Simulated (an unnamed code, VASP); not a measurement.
# TiO2 in two plane-wave programs, part 2 of 2

Wanted: the spread between two codes on one cell, functional and k mesh. The structure shown is the end of the unnamed-code relaxation below.

VASP 6.6.1 and the unnamed code.

So far: The starting structure; the unnamed code: relaxation, PBEsol; VASP: single point, PBEsol, pair 1.

## (4) Comparison

Known differences besides the potentials themselves: the unnamed code makes its cores anew for this functional, VASP keeps those of its PBE data sets; the unnamed code's pressure holds a Pulay correction, VASP's none. Total energies have different zeros and are not compared.

Both answers:

```
              quantity  unnamed  VASP  difference
        pressure (GPa)   -3.86  -3.44       -0.42
gap on the k mesh (eV)   1.937  1.911      +0.026
```

The largest component of a force difference here is 26 meV/Å. A gap on the mesh is an upper bound, since the band edges may lie between its points.

## (5) the unnamed code: relaxation, PBEsol

This run makes the geometry at which the two programs are then compared. The cell compared in this pair holds 138.42 Å³, against 137.36 Å³ for the pair before.

The structure compared here is the end of the unnamed-code relaxation.

input.yaml

```yaml
crystal:
  lattice:
    - [3.88264886, 0.0, 0.0]
    - [0.0, 3.88264886, 0.0]
    - [0.0, 0.0, 9.385654526]
  atoms:
    - { symbol: Ti, position: [0.0, 0.0, 0.0] }
    - { symbol: Ti, position: [0.0, 0.5, 0.25] }
    - { symbol: Ti, position: [0.5, 0.5, 0.5] }
    - { symbol: Ti, position: [0.5, 0.0, 0.75] }
    - { symbol: O, position: [0.0, 0.0, 0.2074496] }
    - { symbol: O, position: [0.0, 0.5, 0.4574496] }
    - { symbol: O, position: [0.0, 0.5, 0.0425504] }
    - { symbol: O, position: [0.0, 0.0, 0.7925504] }
    - { symbol: O, position: [0.5, 0.5, 0.7074496] }
    - { symbol: O, position: [0.5, 1.0, 0.9574496] }
    - { symbol: O, position: [0.5, 1.0, 0.5425504] }
    - { symbol: O, position: [0.5, 0.5, 0.2925504] }
kpoints:
  mp_grid: { grid: [7, 7, 3] }
scf:
  occupations: { method: fermi_dirac, width: 0.02 }
hamiltonian:
  xc: pbesol
  pseudopotentials: { kind: paw, paw: { folder: soft_1 }, xc_functional: pbe }
basis:
  ecutwfc: 600
output:
  forces: true
  stress: true
relax:
  f_tol: 0.005
  max_steps: 70
  cell: { stress_tol: 0.02, p_target: 0, fix: [a, b, alpha, beta, gamma] }
```

The run is started by

```sh
$ dft run input.yaml --threads 4 --pin off --max-ram 10240MiB --backend cpu --events-out ev --progress --plain --runs-dir out
```

Numbers of over 12 decimals in the logs are rounded to 6 here.

The log of the run:

```text
[...]
Crystal: 12 atoms, lattice volume = 141.488 Å³
Basis set: ecut = 600 eV, 4709 PW (Γ), exchange–correlation on 64×64×150 points (8 copies of the dense FFT grid, shifted against one another)
Bands: 60, of which v1, the nominal top of the filled ones, is band 48 counted from 1 (47 counted from 0)
Symmetry: 32 space group operations
[...]
k-points: 20 of 147
[...]
- { symbol: Ti, position: [0.5, 0.5, 0.5] }
    - { symbol: Ti, position: [0.5, 0, 0.75] }
    - { symbol: O, position: [0, 0, 0.212553] }
    - { symbol: O, position: [0, 0.5, 0.462553] }
    - { symbol: O, position: [0, 0.5, 0.037447] }
    - { symbol: O, position: [0, 0, 0.787447] }
    - { symbol: O, position: [0.5, 0.5, 0.712553] }
    - { symbol: O, position: [0.5, 1.0, 0.962553] }
    - { symbol: O, position: [0.5, 1.0, 0.537447] }
    - { symbol: O, position: [0.5, 0.5, 0.287447] }
[key lines of the parts left out:]
SCF converged after 6 iterations
Free energy (F): -14399.323319 eV
Fermi energy:    7.880172 eV
P = ⅓ Tr σ = -5.8362 GPa (-58.362 kbar)
```

Together with a second run for the bands (not shown), it took 22 s on 4 threads of Arm Neoverse V2, shared host.

## (6) VASP: single point, PBEsol, pair 2

The same cell, functional, mesh and smearing now go to VASP, with its own data sets.

INCAR

```
SYSTEM = TiO2
PREC = Accurate
ENCUT = 600
EDIFF = 1E-06
NELM = 120
ISMEAR = -1
SIGMA = 0.02
LREAL = .FALSE.
ALGO = Normal
GGA = PS
NBANDS = 60
LASPH = .TRUE.
LORBIT = 11
LWAVE = .FALSE.
LCHARG = .FALSE.
ISIF = 2
GGA_COMPAT = .FALSE.
EFERMI = MIDGAP
KPAR = 2
```

POSCAR

```
TiO2
1.0
    3.8826488600      0.0000000000      0.0000000000
    0.0000000000      3.8826488600      0.0000000000
    0.0000000000      0.0000000000      9.1819911089
Ti O
4 8
Direct
    0.0000000000      0.0000000000      0.0000000000
    0.0000000000      0.5000000000      0.2500000000
    0.5000000000      0.5000000000      0.5000000000
    0.5000000000      0.0000000000      0.7500000000
    0.0000000000      0.0000000000      0.2125533694
    0.0000000000      0.5000000000      0.4625533694
    0.0000000000      0.5000000000      0.0374466306
    0.0000000000      0.0000000000      0.7874466306
    0.5000000000      0.5000000000      0.7125533694
    0.5000000000      0.0000000000      0.9625533694
    0.5000000000      0.0000000000      0.5374466306
    0.5000000000      0.5000000000      0.2874466306
```

KPOINTS

```
Automatic mesh
0
Gamma
7 7 3
0 0 0
```

The projector-augmented-wave data sets are Ti_sv and O (PBE family, release 64).

The run is started by

```sh
$ mpirun -np 2 vasp_std
```

The log of the run:

```text
[banner, memory and clock lines left out]
running    2 mpi-ranks, on    1 nodes
[...]
[... a notice as in an earlier step ...]

 LDA part: xc-table for (Slater+PW92), standard interpolation
 POSCAR, INCAR and KPOINTS ok, starting setup
[...]
entering main loop
       N       E                     dE             d eps       ncg     rms          rms(c)
DAV:   1     0.158256421098E+04    0.15826E+04   -0.51222E+04  2400   0.205E+03
DAV:   2     0.194182948503E+03   -0.13884E+04   -0.13214E+04  2408   0.614E+02
DAV:   3    -0.120198245064E+03   -0.31438E+03   -0.29982E+03  3100   0.248E+02
DAV:   4    -0.143579865846E+03   -0.23382E+02   -0.23305E+02  3560   0.753E+01
[...]
DAV:  14    -0.112249300492E+03    0.37369E-04   -0.24666E-04  3424   0.855E-02    0.873E-03
DAV:  15    -0.112249305891E+03   -0.53989E-05   -0.22617E-05  3204   0.231E-02    0.775E-03
DAV:  16    -0.112249305303E+03    0.58717E-06   -0.35285E-06  2104   0.130E-02
   1 F= -.11224931E+03 E0= -.11224931E+03  d E =-.134009E-21
```

Hardware: 2 MPI ranks of Intel Xeon Platinum 8259CL at 2.50GHz (Skylake/Cascade Lake), shared host.

From OUTCAR (step 6):

```text
  Total       -7.2748303     -7.2748303      0.5002820      0.0000000      0.0000000      0.0000000
  in kB      -84.2054787    -84.2054787      5.7907175      0.0000000      0.0000000      0.0000000
  external PRESSURE =     -54.2067466 kB  Pullay stress =       0.0000000 kB

 POSITION                                       TOTAL-FORCE (eV/Angst)
 -----------------------------------------------------------------------------------
      0.00000      0.00000      0.00000         0.000000      0.000000      0.000000
      0.00000      1.94132      2.29550         0.000000     -0.000000      0.000000
      1.94132      1.94132      4.59100         0.000000      0.000000      0.000000
      1.94132      0.00000      6.88649         0.000000     -0.000000      0.000000
      0.00000      0.00000      1.95166         0.000000     -0.000000      0.030141
      0.00000      1.94132      4.24716         0.000000     -0.000000      0.030141
      0.00000      1.94132      0.34383         0.000000     -0.000000     -0.030141
      0.00000      0.00000      7.23033         0.000000      0.000000     -0.030141
      1.94132      1.94132      6.54266         0.000000      0.000000      0.030141
      1.94132      0.00000      8.83816        -0.000000     -0.000000      0.030141
      1.94132      0.00000      4.93483         0.000000      0.000000     -0.030141
      1.94132      1.94132      2.63933        -0.000000      0.000000     -0.030141
 -----------------------------------------------------------------------------------
    total drift:                                0.000000      0.000000      0.000000

  FREE ENERGIE OF THE ION-ELECTRON SYSTEM (eV)
  ---------------------------------------------------
  free  energy   TOTEN  =      -112.2493053034 eV

  energy  without entropy=     -112.2493053034  energy(sigma->0) =     -112.24930530

[... 1 part as in an earlier step ...]

[... 2 further parts left out ...]
[key lines of the parts left out:]
E-fermi :   4.0585
```

The run ends at a pressure of -5.42 GPa, with forces up to 0.030 eV/Å.

## (7) Differences

Both answers:

```
              quantity  unnamed  VASP  difference
        pressure (GPa)   -5.84  -5.42       -0.42
gap on the k mesh (eV)   1.871  1.844      +0.026
```

The largest component of a force difference here is 30 meV/Å. A gap on the mesh is an upper bound, since the band edges may lie between its points.

## (8) the unnamed code: relaxation, PBEsol

This run makes the geometry at which the two programs are then compared. The cell compared in this pair holds 134.75 Å³, against 138.42 Å³ for the pair before.

The structure compared here is the end of the unnamed-code relaxation.

input.yaml, as its differences from that of step 5:

```diff
@@ -2,5 +2,5 @@
   lattice:
-    - [3.88264886, 0.0, 0.0]
-    - [0.0, 3.88264886, 0.0]
-    - [0.0, 0.0, 9.385654526]
+    - [3.69417076, 0.0, 0.0]
+    - [0.0, 3.69417076, 0.0]
+    - [0.0, 0.0, 9.672385316]
   atoms:
@@ -30,2 +30,6 @@
   stress: true
+  write_density: true
+  write_potential: true
+  elf: true
+  volumetric_format: npy
 relax:
```

The run is started by

```sh
$ dft run input.yaml --threads 4 --pin off --max-ram 10240MiB --backend cpu --events-out ev --progress --plain --runs-dir out
```

The log of the run:

```text
[...]
Crystal: 12 atoms, lattice volume = 131.998 Å³
Basis set: ecut = 600 eV, 4455 PW (Γ), exchange–correlation on 60×60×160 points (8 copies of the dense FFT grid, shifted against one another)
Bands: 60, of which v1, the nominal top of the filled ones, is band 48 counted from 1 (47 counted from 0)
Symmetry: 32 space group operations
[...]
k-points: 20 of 147
[...]
- { symbol: Ti, position: [0.5, 0.5, 0.5] }
    - { symbol: Ti, position: [0.5, 0, 0.75] }
    - { symbol: O, position: [0, 0, 0.203311] }
    - { symbol: O, position: [0, 0.5, 0.453311] }
    - { symbol: O, position: [0, 0.5, 0.046689] }
    - { symbol: O, position: [0, 0, 0.796689] }
    - { symbol: O, position: [0.5, 0.5, 0.703311] }
    - { symbol: O, position: [0.5, 1.0, 0.953311] }
    - { symbol: O, position: [0.5, 1.0, 0.546689] }
    - { symbol: O, position: [0.5, 0.5, 0.296689] }
[key lines of the parts left out:]
SCF converged after 7 iterations
Free energy (F): -14399.448398 eV
Fermi energy:    8.432562 eV
P = ⅓ Tr σ = 3.6051 GPa (36.051 kbar)
```

Together with a second run for the bands (not shown), it took 27 s on 4 threads of Arm Neoverse V2, shared host.

## (9) VASP: single point, PBEsol, pair 3

The same cell, functional, mesh and smearing now go to VASP, with its own data sets.

INCAR is that of step 6.

POSCAR

```
TiO2
1.0
    3.6941707600      0.0000000000      0.0000000000
    0.0000000000      3.6941707600      0.0000000000
    0.0000000000      0.0000000000      9.8737954178
Ti O
4 8
Direct
    0.0000000000      0.0000000000      0.0000000000
    0.0000000000      0.5000000000      0.2500000000
    0.5000000000      0.5000000000      0.5000000000
    0.5000000000      0.0000000000      0.7500000000
    0.0000000000      0.0000000000      0.2033111718
    0.0000000000      0.5000000000      0.4533111718
    0.0000000000      0.5000000000      0.0466888282
    0.0000000000      0.0000000000      0.7966888282
    0.5000000000      0.5000000000      0.7033111718
    0.5000000000      0.0000000000      0.9533111718
    0.5000000000      0.0000000000      0.5466888282
    0.5000000000      0.5000000000      0.2966888282
```

KPOINTS is that of step 6.

The run is started by

```sh
$ mpirun -np 2 vasp_std
```

The log of the run:

```text
[... set-up lines as in an earlier step ...]
 entering main loop
       N       E                     dE             d eps       ncg     rms          rms(c)
DAV:   1     0.159642626277E+04    0.15964E+04   -0.51779E+04  2400   0.207E+03
DAV:   2     0.196427714291E+03   -0.14000E+04   -0.13293E+04  2428   0.616E+02
DAV:   3    -0.120215036913E+03   -0.31664E+03   -0.30598E+03  3088   0.252E+02
DAV:   4    -0.143479543861E+03   -0.23265E+02   -0.23197E+02  3552   0.753E+01
[...]
DAV:  15    -0.112348248604E+03   -0.47362E-05   -0.27291E-05  3368   0.304E-02    0.102E-02
DAV:  16    -0.112348246739E+03    0.18648E-05   -0.58258E-06  2436   0.121E-02    0.256E-03
DAV:  17    -0.112348246770E+03   -0.30950E-07   -0.85539E-07  1324   0.796E-03
   1 F= -.11234825E+03 E0= -.11234825E+03  d E =0.000000E+00
```

Hardware: 2 MPI ranks of Intel Xeon Platinum 8259CL at 2.50GHz (Skylake/Cascade Lake), shared host.

From OUTCAR (step 9):

```text
  Total        4.9349243      4.9349243      0.3494876      0.0000000      0.0000000      0.0000000
  in kB       58.6776920     58.6776920      4.1555096      0.0000000      0.0000000      0.0000000
  external PRESSURE =      40.5036312 kB  Pullay stress =       0.0000000 kB

 POSITION                                       TOTAL-FORCE (eV/Angst)
 -----------------------------------------------------------------------------------
      0.00000      0.00000      0.00000        -0.000000     -0.000000      0.000000
      0.00000      1.84709      2.46845        -0.000000      0.000000      0.000000
      1.84709      1.84709      4.93690         0.000000      0.000000      0.000000
      1.84709      0.00000      7.40535        -0.000000     -0.000000      0.000000
      0.00000      0.00000      2.00745        -0.000000     -0.000000      0.009552
      0.00000      1.84709      4.47590        -0.000000     -0.000000      0.009552
      0.00000      1.84709      0.46100        -0.000000      0.000000     -0.009552
      0.00000      0.00000      7.86634         0.000000      0.000000     -0.009552
      1.84709      1.84709      6.94435        -0.000000      0.000000      0.009552
      1.84709      0.00000      9.41280         0.000000     -0.000000      0.009552
      1.84709      0.00000      5.39789         0.000000     -0.000000     -0.009552
      1.84709      1.84709      2.92944        -0.000000      0.000000     -0.009552
 -----------------------------------------------------------------------------------
    total drift:                                0.000000     -0.000000      0.000000

  FREE ENERGIE OF THE ION-ELECTRON SYSTEM (eV)
  ---------------------------------------------------
  free  energy   TOTEN  =      -112.3482467702 eV

  energy  without entropy=     -112.3482467702  energy(sigma->0) =     -112.34824677

[... 1 part as in an earlier step ...]

[... 2 further parts left out ...]
[key lines of the parts left out:]
E-fermi :   4.5052
```

The run ends at a pressure of 4.05 GPa, with forces up to 0.0096 eV/Å.

## (10) Comparison

Both answers:

```
              quantity  unnamed  VASP  difference
        pressure (GPa)    3.61   4.05       -0.45
gap on the k mesh (eV)   2.341  2.315      +0.026
```

The largest component of a force difference here is 9 meV/Å. A gap on the mesh is an upper bound, since the band edges may lie between its points.

## (11) Outcome

| Property | Result |
| --- | --- |
| r.m.s. force difference (single point, PBEsol, pair 1) | 12 meV/Å |
| r.m.s. force difference (single point, PBEsol, pair 2) | 14 meV/Å |
| difference in gap on the k mesh (single point, PBEsol, pair 3) | 0.026 eV |

The r.m.s. force difference is 14 meV/Å (single point, PBEsol, pair 2), beyond the 12 meV/Å picked in this series as the mark of a large difference. What causes the difference of the single point, PBEsol, pair 1 pair stays open here. What causes the difference of the single point, PBEsol, pair 2 pair stays open here. 3 further pairs of this series are not shown here. How closely two codes agree says nothing of how well the functional describes the real material.

[Lines on the potential files, build, host, timing and source positions are cut from VASP's logs without a mark.]

[Logs are printed without paths, hosts, clocks, repeated set-up lines and the standing remarks that a program may print on its own settings, such as how far it seeks lower states.]

[Hosts, paths, dates, database ids (printed as entryN), source tags and the programs' standing remarks are cut or masked in the printed files.]

[VASP runs that did not converge can be left out without a line of their own.]
